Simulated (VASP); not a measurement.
# BaCd2P2 (P-3m1) in VASP: single point with PBE

Aim: the single point of BaCd2P2 with PBE.

Program: VASP 6.6.1. These are calculated values, not measurements. Logs are shortened: lines on timing, memory, paths and dates and some standing lists are left out, and cuts for length are marked.

## (1) The crystal as given

It takes space group P-3m1 (No. 164, trigonal). Conventional cell: a = 4.437 Å, b = 4.437 Å, c = 7.615 Å, α = 90.00°, β = 90.00°, γ = 120.00°. Around Ba (site symmetry -3m) lie 6 P at 3.28 Å. Cd (site symmetry 3m) is surrounded by 4 P at 2.68 to 2.76 Å. P (site symmetry 3m) has 4 Cd at 2.68 to 2.76 Å as nearest neighbours.

The cell comes from a database or a generator and needn't be the stable form of this composition.

## (2) Single point, PBE

Contents of INCAR:

```
SYSTEM = BaCd2P2
ALGO     = Normal         ! electronic algorithm
EDIFF    = 1E-6           ! SCF threshold, eV
ENCUT    = 520            ! plane-wave cutoff, eV
GGA      = PE             ! functional
ISIF     = 2              ! what is computed and relaxed
ISMEAR   = 0              ! smearing method
LASPH    = .TRUE.         ! aspherical terms in the spheres
LCHARG   = .FALSE.        ! write CHGCAR
LREAL    = .FALSE.        ! projectors in reciprocal space
LWAVE    = .FALSE.        ! write WAVECAR
NBANDS   = 30             ! bands
NELM     = 100            ! most SCF steps
PREC     = Accurate       ! precision mode
SIGMA    = 0.1            ! smearing width, eV
```

Contents of KPOINTS:

```
k-points
0
G
  6 6 4
  0 0 0
```

Contents of POSCAR:

```
BaCd2P2
1.0
    4.4372007001      0.0000000000      0.0000000000
   -2.2186003501      3.8427285280      0.0000000000
    0.0000000000      0.0000000000      7.6148527900
Ba Cd P
1 2 2
Direct
    0.0000000000      0.0000000000      0.0000000000
    0.6666666700      0.3333333300      0.3696880400
    0.3333333300      0.6666666700      0.6303119600
    0.6666666700      0.3333333300      0.7315714500
    0.3333333300      0.6666666700      0.2684285500
```

Potentials or basis: VASP PAW PBE potentials, release 64 (Ba_sv, Cd, P).

The run is started by

```console
> cat potpaw_PBE.64/Ba_sv/POTCAR potpaw_PBE.64/Cd/POTCAR potpaw_PBE.64/P/POTCAR > POTCAR
> mpirun -np 1 vasp_std > vasp.out
```

OUTCAR:

```text
SYSTEM = BaCd2P2
   EDIFF = 1E-6
   ENCUT = 520
   GGA = PE
   ISIF = 2
   ISMEAR = 0
   LASPH = .TRUE.
   LREAL = .FALSE.
   NELM = 100
   PREC = Accurate

 ion  position               nearest neighbor table
   1  0.000  0.000  0.000-   4 3.28   5 3.28   4 3.28   5 3.28   4 3.28   5 3.28   2 3.81   3 3.81
                             3 3.81   2 3.81   2 3.81   3 3.81
   2  0.667  0.333  0.370-   5 2.68   5 2.68   5 2.68   4 2.76   3 3.24   3 3.24   3 3.24   1 3.81
                             1 3.81   1 3.81
   3  0.333  0.667  0.630-   4 2.68   4 2.68   4 2.68   5 2.76   2 3.24   2 3.24   2 3.24   1 3.81
                             1 3.81   1 3.81
   4  0.667  0.333  0.732-   3 2.68   3 2.68   3 2.68   2 2.76   1 3.28   1 3.28   1 3.28
   5  0.333  0.667  0.268-   2 2.68   2 2.68   2 2.68   3 2.76   1 3.28   1 3.28   1 3.28

  LATTYP: Found a hexagonal cell.
 ALAT       =     4.4372007001
 C/A-ratio  =     1.7161389138

  Lattice vectors:

 A1 = (   4.4372007001,   0.0000000000,   0.0000000000)
 A2 = (  -2.2186003501,   3.8427285280,   0.0000000000)
 A3 = (   0.0000000000,   0.0000000000,   7.6148527900)

Analysis of symmetry for initial positions (statically):
=====================================================================
 Subroutine PRICEL returns:
 Original cell was already a primitive cell.

 Routine SETGRP: Setting up the symmetry group for a
 hexagonal supercell.

 Subroutine GETGRP returns: Found 12 space group operations
 (whereof 12 operations were pure point group operations)
 out of a pool of 24 trial point group operations.

The static configuration has the point symmetry D_3d.

Analysis of symmetry for dynamics (positions and initial velocities):
=====================================================================
 Subroutine PRICEL returns:
 Original cell was already a primitive cell.

 Routine SETGRP: Setting up the symmetry group for a
 hexagonal supercell.

 Subroutine GETGRP returns: Found 12 space group operations
 (whereof 12 operations were pure point group operations)
 out of a pool of 24 trial point group operations.

The dynamic configuration has the point symmetry D_3d.

 Subroutine INISYM returns: Found 12 space group operations
 (whereof 12 operations are pure point group operations),
 and found     1 'primitive' translations

----------------------------------------------------------------------------------------

                                     Primitive cell

  volume of cell :     129.8405

[... 97 lines left out ...]
   IBRION =     -1    ionic relax: 0-MD 1-quasi-New 2-CG
   NFREE  =      0    steps in history (QN), initial steepest desc. (CG)
   ISIF   =      2    stress and relaxation
   ISYM   =      2    0-nonsym 1-usesym 2-fastsym
   POTIM  = 0.5000    time-step for ionic-motion
   TEBEG  =    0.0;   TEEND  =   0.0 temperature during run
   PSTRESS=    0.0 pullay stress
   NELECT =      44.0000    total number of electrons
   NUPDOWN=      -1.0000    fix difference up-down
   EMIN   =  10.00;   EMAX   =-10.00  energy-range for DOS
   EFERMI =   0.00;   METHOD = LEGACY
   ISMEAR =     0;   SIGMA  =   0.10  broadening in eV -4-tet -1-fermi 0-gaus
   EFERMI_NEDOS =   21; number of points for ismear=-14 and -15
   IALGO  =     38    algorithm
   IMIX   =      4    mixing-type and parameters
     AMIX     =   0.40;   BMIX     =  1.00
     AMIX_MAG =   1.60;   BMIX_MAG =  1.00
  volume/ion in A,a.u.               =      25.97       175.24
  Fermi-wavevector in a.u.,A,eV,Ry     =   1.141359  2.156856 17.724317  1.302701
  Thomas-Fermi vector in A             =   2.278059
   LORBIT       =      0    0 simple, 1 ext, 2 COOP (PROOUT), +10 PAW based schemes
   GGA     = PE    functional components
   LHFCALC =     F    Hartree Fock is set to
   AEXX    =    0.0000 exact exchange contribution
   IVDW    =     0    specifies the selected vdW correction
   LEPSILON=     F    determine dielectric tensor
   LRPA    =     F    only Hartree local field effects (RPA)
 non-spin polarized calculation
 Gauss-broadening in eV      SIGMA  =   0.10
  energy-cutoff  :      520.00
  volume of cell :      129.84
 maximum number of plane-waves:      3522
 NGX is ok and might be reduce to    36
   NGX = 17   NGY = 17   NGZ = 29

 number of electron      44.0000004 magnetization

 Free energy of the ion-electron system (eV)
  ---------------------------------------------------
  ext. energy  EPLUGINS =         0.00000000
  ---------------------------------------------------
  free energy    TOTEN  =       -17.13275469 eV

  energy without entropy =      -17.13275468  energy(sigma->0) =      -17.13275468

 E-fermi :   3.3890     XC(G=0):  -9.5497

 val. band max:        3.0407696762   @ k =   0.0000   0.0000   0.0000
 cond. band min:       3.7333299010   @ k =   0.0000   0.0000   0.5000
 fundamental gap:      0.6925602248
 Fermi energy:         3.3889731860

 k-point     1 :       0.0000    0.0000    0.0000
  band No.  band energies     occupation
      1     -24.4941      2.00000
      2     -10.0565      2.00000
      3      -9.5783      2.00000
      4      -9.5783      2.00000
      5      -7.4652      2.00000
      6      -6.8596      2.00000
[... 781 lines left out ...]
     29       8.6306      0.00000
     30       8.6306      0.00000

------------------------ aborting loop because EDIFF is reached ----------------------------------------

  FORCE on cell =-STRESS in cart. coord.  units (eV):
  Direction    XX          YY          ZZ          XY          YZ          ZX
  --------------------------------------------------------------------------------------
  -------------------------------------------------------------------------------------
  Total        0.6196938      0.6196938      0.5721751     -0.0000000      0.0000000      0.0000000
  in kB        7.6467596      7.6467596      7.0603992     -0.0000000      0.0000000      0.0000000
  external PRESSURE =       7.4513061 kB  Pullay stress =       0.0000000 kB

 VOLUME and BASIS-vectors are now :
 -----------------------------------------------------------------------------
  energy-cutoff  :      520.00
  volume of cell :      129.84
      direct lattice vectors                 reciprocal lattice vectors
     4.437200700  0.000000000  0.000000000     0.225367313  0.130115879  0.000000000
    -2.218600350  3.842728528  0.000000000     0.000000000  0.260231758  0.000000000
     0.000000000  0.000000000  7.614852790     0.000000000  0.000000000  0.131322302

 POSITION                                       TOTAL-FORCE (eV/Angst)
 -----------------------------------------------------------------------------------
      0.00000      0.00000      0.00000        -0.000000      0.000000     -0.000000
      2.21860      1.28091      2.81512        -0.000000     -0.000000     -0.037108
     -0.00000      2.56182      4.79973         0.000000      0.000000      0.037108
      2.21860      1.28091      5.57081        -0.000000      0.000000      0.128628
     -0.00000      2.56182      2.04404        -0.000000      0.000000     -0.128628
 -----------------------------------------------------------------------------------
    total drift:                                0.000000      0.000000      0.000000

  FREE ENERGIE OF THE ION-ELECTRON SYSTEM (eV)
  ---------------------------------------------------
  free  energy   TOTEN  =       -17.1327546857 eV

  energy  without entropy=      -17.1327546772  energy(sigma->0) =      -17.13275468
```

OSZICAR:

```text
N       E                     dE             d eps       ncg     rms          rms(c)
DAV:   1     0.293125259069E+03    0.29313E+03   -0.20673E+04  1440   0.133E+03
DAV:   2    -0.113720758687E+01   -0.29426E+03   -0.28255E+03  1598   0.317E+02
DAV:   3    -0.185594860597E+02   -0.17422E+02   -0.17287E+02  1848   0.769E+01
DAV:   4    -0.189169536698E+02   -0.35747E+00   -0.35703E+00  2018   0.870E+00
DAV:   5    -0.189232193371E+02   -0.62657E-02   -0.62649E-02  1844   0.996E-01    0.872E+00
DAV:   6    -0.171534826523E+02    0.17697E+01   -0.48246E+00  1676   0.165E+01    0.741E+00
DAV:   7    -0.171344204468E+02    0.19062E-01   -0.10764E+00  1692   0.458E+00    0.417E+00
DAV:   8    -0.171330202666E+02    0.14002E-02   -0.89320E-02  1730   0.254E+00    0.650E-01
DAV:   9    -0.171318028156E+02    0.12175E-02   -0.17374E-02  1666   0.116E+00    0.137E-01
DAV:  10    -0.171323736081E+02   -0.57079E-03   -0.19396E-03  1648   0.248E-01    0.102E-01
DAV:  11    -0.171326646487E+02   -0.29104E-03   -0.39780E-04  1708   0.104E-01    0.415E-02
DAV:  12    -0.171327475527E+02   -0.82904E-04   -0.97685E-05  1566   0.536E-02    0.232E-02
DAV:  13    -0.171327546509E+02   -0.70982E-05   -0.16230E-05  1746   0.184E-02    0.708E-03
DAV:  14    -0.171327546857E+02   -0.34812E-07   -0.12078E-06  1196   0.651E-03
   1 F= -.17132755E+02 E0= -.17132755E+02  d E =-.854075E-08
```

It took 87 s on 1 thread of Intel Xeon Platinum 8259CL at 2.50GHz (Skylake/Cascade Lake), shared host; peak memory 0.31 GiB.

Results:

- Free energy: -17.1328 eV
- Pressure: 0.7 GPa
- Largest force: 0.129 eV/Å
- Band gap on the k mesh: 0.69 eV, indirect (least direct gap 0.70 eV)

Forces on the atoms (eV/Å):
```
Ba   0.000  0.000  0.000
Cd   0.000  0.000 -0.037
Cd   0.000  0.000  0.037
P    0.000  0.000  0.129
P    0.000  0.000 -0.129
```

Caveat: spin-orbit coupling is left out, which moves the levels of the heavy elements. A k mesh can miss the band edges.
